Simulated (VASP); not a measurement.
# Settings for CdTe: surface energy

CdTe, slab, 10 atoms in the cell. SCAN; PAW potentials Te, Cd (PBE set). VASP 6.6.1.

Wanted: surface energy, atoms not relaxed within 0.02 J/m²; face levels within 0.04 eV.

Crystal: CdTe, F-43m; Face: (1 1 0); Starting cell: bulk cell relaxed first with the same functional.

Face levels: vacuum level at each face, counted from the middle of the gap.

The series start from vacuum (Å): 12; k spacing (1/Å): 0.35; Cutoff ENCUT (eV): 360; SCF threshold EDIFF (eV): 1e-7; PREC: Accurate; ALGO: Normal; atomic planes: 4. Each series keeps the choices made before it, and each single choice may use up half of a tolerance. Times cover all steps of a run.

## Vacuum (Å)

| Vacuum (Å) | Surface energy, atoms not relaxed (J/m²) | Face levels, largest deviation (eV) | Time (s) |
|---|---|---|---|
| 7 | 0.510 | 0.008 | 269 |
| 9 | 0.511 | 0.001 | 304 |
| 12 (reference) | 0.512 | 0.000 | 504 |
| 20 | no result | no result | 920 |

Chosen: 7, the loosest value from which every tighter one stays within half of the tolerance (runs without a result left aside).

## k spacing (1/Å)

| k spacing (1/Å) | Surface energy, atoms not relaxed (J/m²) | Face levels, largest deviation (eV) | Time (s) |
|---|---|---|---|
| 0.6 | 0.514 | 0.026 | 148 |
| 0.45 | 0.510 | 0.007 | 283 |
| 0.35 | 0.510 | 0.007 | 269 |
| 0.2 (reference) | 0.509 | 0.000 | 452 |

Chosen: 0.45, the loosest value from which every tighter one stays within half of the tolerance.

## Cutoff ENCUT (eV)

| Cutoff ENCUT (eV) | Surface energy, atoms not relaxed (J/m²) | Face levels, largest deviation (eV) | Time (s) |
|---|---|---|---|
| 280 | 0.510 | 0.001 | 170 |
| 320 | 0.510 | 0.002 | 226 |
| 360 | 0.510 | 0.000 | 283 |
| 500 (reference) | 0.509 | 0.000 | 372 |

Chosen: 280.

## SCF threshold EDIFF (eV)

| SCF threshold EDIFF (eV) | Surface energy, atoms not relaxed (J/m²) | Face levels, largest deviation (eV) | Time (s) |
|---|---|---|---|
| 1e-5 | 0.510 | 0.001 | 119 |
| 1e-6 | 0.510 | 0.000 | 144 |
| 1e-7 | 0.510 | 0.000 | 170 |
| 1e-8 (reference) | 0.510 | 0.000 | 210 |

Chosen: 1e-5.

## PREC

| PREC | Surface energy, atoms not relaxed (J/m²) | Face levels, largest deviation (eV) | Time (s) |
|---|---|---|---|
| Accurate | 0.510 | 0.000 | 119 |
| Normal | 0.513 | 0.054 | 104 |

Chosen: Accurate; no other choice that stays within half of the tolerance saves 30 % of the time.

## ALGO

| ALGO | Surface energy, atoms not relaxed (J/m²) | Face levels, largest deviation (eV) | Time (s) |
|---|---|---|---|
| Normal | 0.510 | 0.000 | 119 |
| Fast | 0.510 | 0.004 | 201 |
| All | 0.510 | 0.002 | 143 |

Chosen: Normal.

## Atomic planes

| Atomic planes | Surface energy, atoms not relaxed (J/m²) | Face levels, largest deviation (eV) | Time (s) |
|---|---|---|---|
| 2 | 0.459 | 0.224 | 72 |
| 4 | 0.510 | 0.053 | 119 |
| 5 (reference) | 0.525 | 0.000 | 353 |
| 9 | no result | no result | 1070 |

Chosen: 5; the next looser run is off by more than half of the tolerance, so convergence isn't shown beyond this value.

A joint check of all choices isn't shown.

## The input

INCAR.step1:
```
SYSTEM = CdTe
ALGO     = Normal         ! electronic algorithm
EDIFF    = 1E-5           ! SCF threshold, eV
ENCUT    = 280            ! plane-wave cutoff, eV
ISMEAR   = 0              ! smearing method
KPAR     = 4            
LASPH    = .True.         ! aspherical terms in the spheres
LCHARG   = .False.        ! write CHGCAR
LMIXTAU  = .True.       
LREAL    = .False.        ! projectors in reciprocal space
LWAVE    = .False.        ! write WAVECAR
METAGGA  = SCAN           ! meta-GGA
NELM     = 120            ! most SCF steps
PREC     = Accurate       ! precision mode
SIGMA    = 0.05           ! smearing width, eV
```

INCAR.step2, as INCAR.step1 but for:
```
+ AMIN = 0.01
+ DIPOL = 0.5 0.5 0.5
+ IDIPOL = 3
+ LDIPOL = .True.
+ LVACPOTAV = .True.
+ LVHAR = .True.
```

KPOINTS.step1:
```
Automatic mesh
0
Gamma
  4 3 23
  0 0 0
```

KPOINTS.step2:
```
Automatic mesh
0
Gamma
  4 3 1
  0 0 0
```

POSCAR.step1:
```
CdTe
1.0
    4.6101354016      0.0000000000      0.0000000000
    0.0000000000      6.5197160094      0.0000000000
    2.3050677008      3.2598580047      2.3050677008
Te Cd
1 1
Direct
    0.5000000000      0.7500000000      0.0000000000
    0.0000000000      0.0000000000      0.0000000000
```

POSCAR.step2:
```
CdTe
1.0
    4.6101354016      0.0000000000      0.0000000000
    0.0000000000      6.5197160094      0.0000000000
    0.0000000000      0.0000000000     16.2202708052
Te Cd
5 5
Direct
    0.7500000000      0.0000000000      0.2157793814
    0.2500000000      0.5000000000      0.3578896907
    0.7500000000      0.0000000000      0.5000000000
    0.2500000000      0.5000000000      0.6421103093
    0.7500000000      0.0000000000      0.7842206186
    0.2500000000      0.2500000000      0.2157793814
    0.7500000000      0.7500000000      0.3578896907
    0.2500000000      0.2500000000      0.5000000000
    0.7500000000      0.7500000000      0.6421103093
    0.2500000000      0.2500000000      0.7842206186
```

Commands (each step's output is kept before the next begins):
```
cat potpaw_PBE.64/Te/POTCAR potpaw_PBE.64/Cd/POTCAR > POTCAR
cp INCAR.step1 INCAR
cp KPOINTS.step1 KPOINTS
cp POSCAR.step1 POSCAR
mpirun -np 4 vasp_std > vasp.out
rm WAVECAR CHG
cp INCAR.step2 INCAR
cp KPOINTS.step2 KPOINTS
cp POSCAR.step2 POSCAR
mpirun -np 4 vasp_std > vasp.out
```

Limits: The face is cut as in the bulk; no reconstruction is tried; the program found no field-free region and charge left in the vacuum, so the vacuum level is rough; the atoms keep their starting positions, so the number serves for convergence, not as the relaxed result.

The chosen input took VASP 6.6.1 353 s on 4 cores (Intel Xeon 6975P-C (Granite Rapids)), a shared host.

## An input that fails: LDIPOL without a direction

It runs to its end, but against the unchanged starting input it is off by 0.183 J/m² in the surface energy, atoms not relaxed, 0.000 eV in the face levels.

Changes against the starting input:
```
(step 2)
- IDIPOL = 3
```
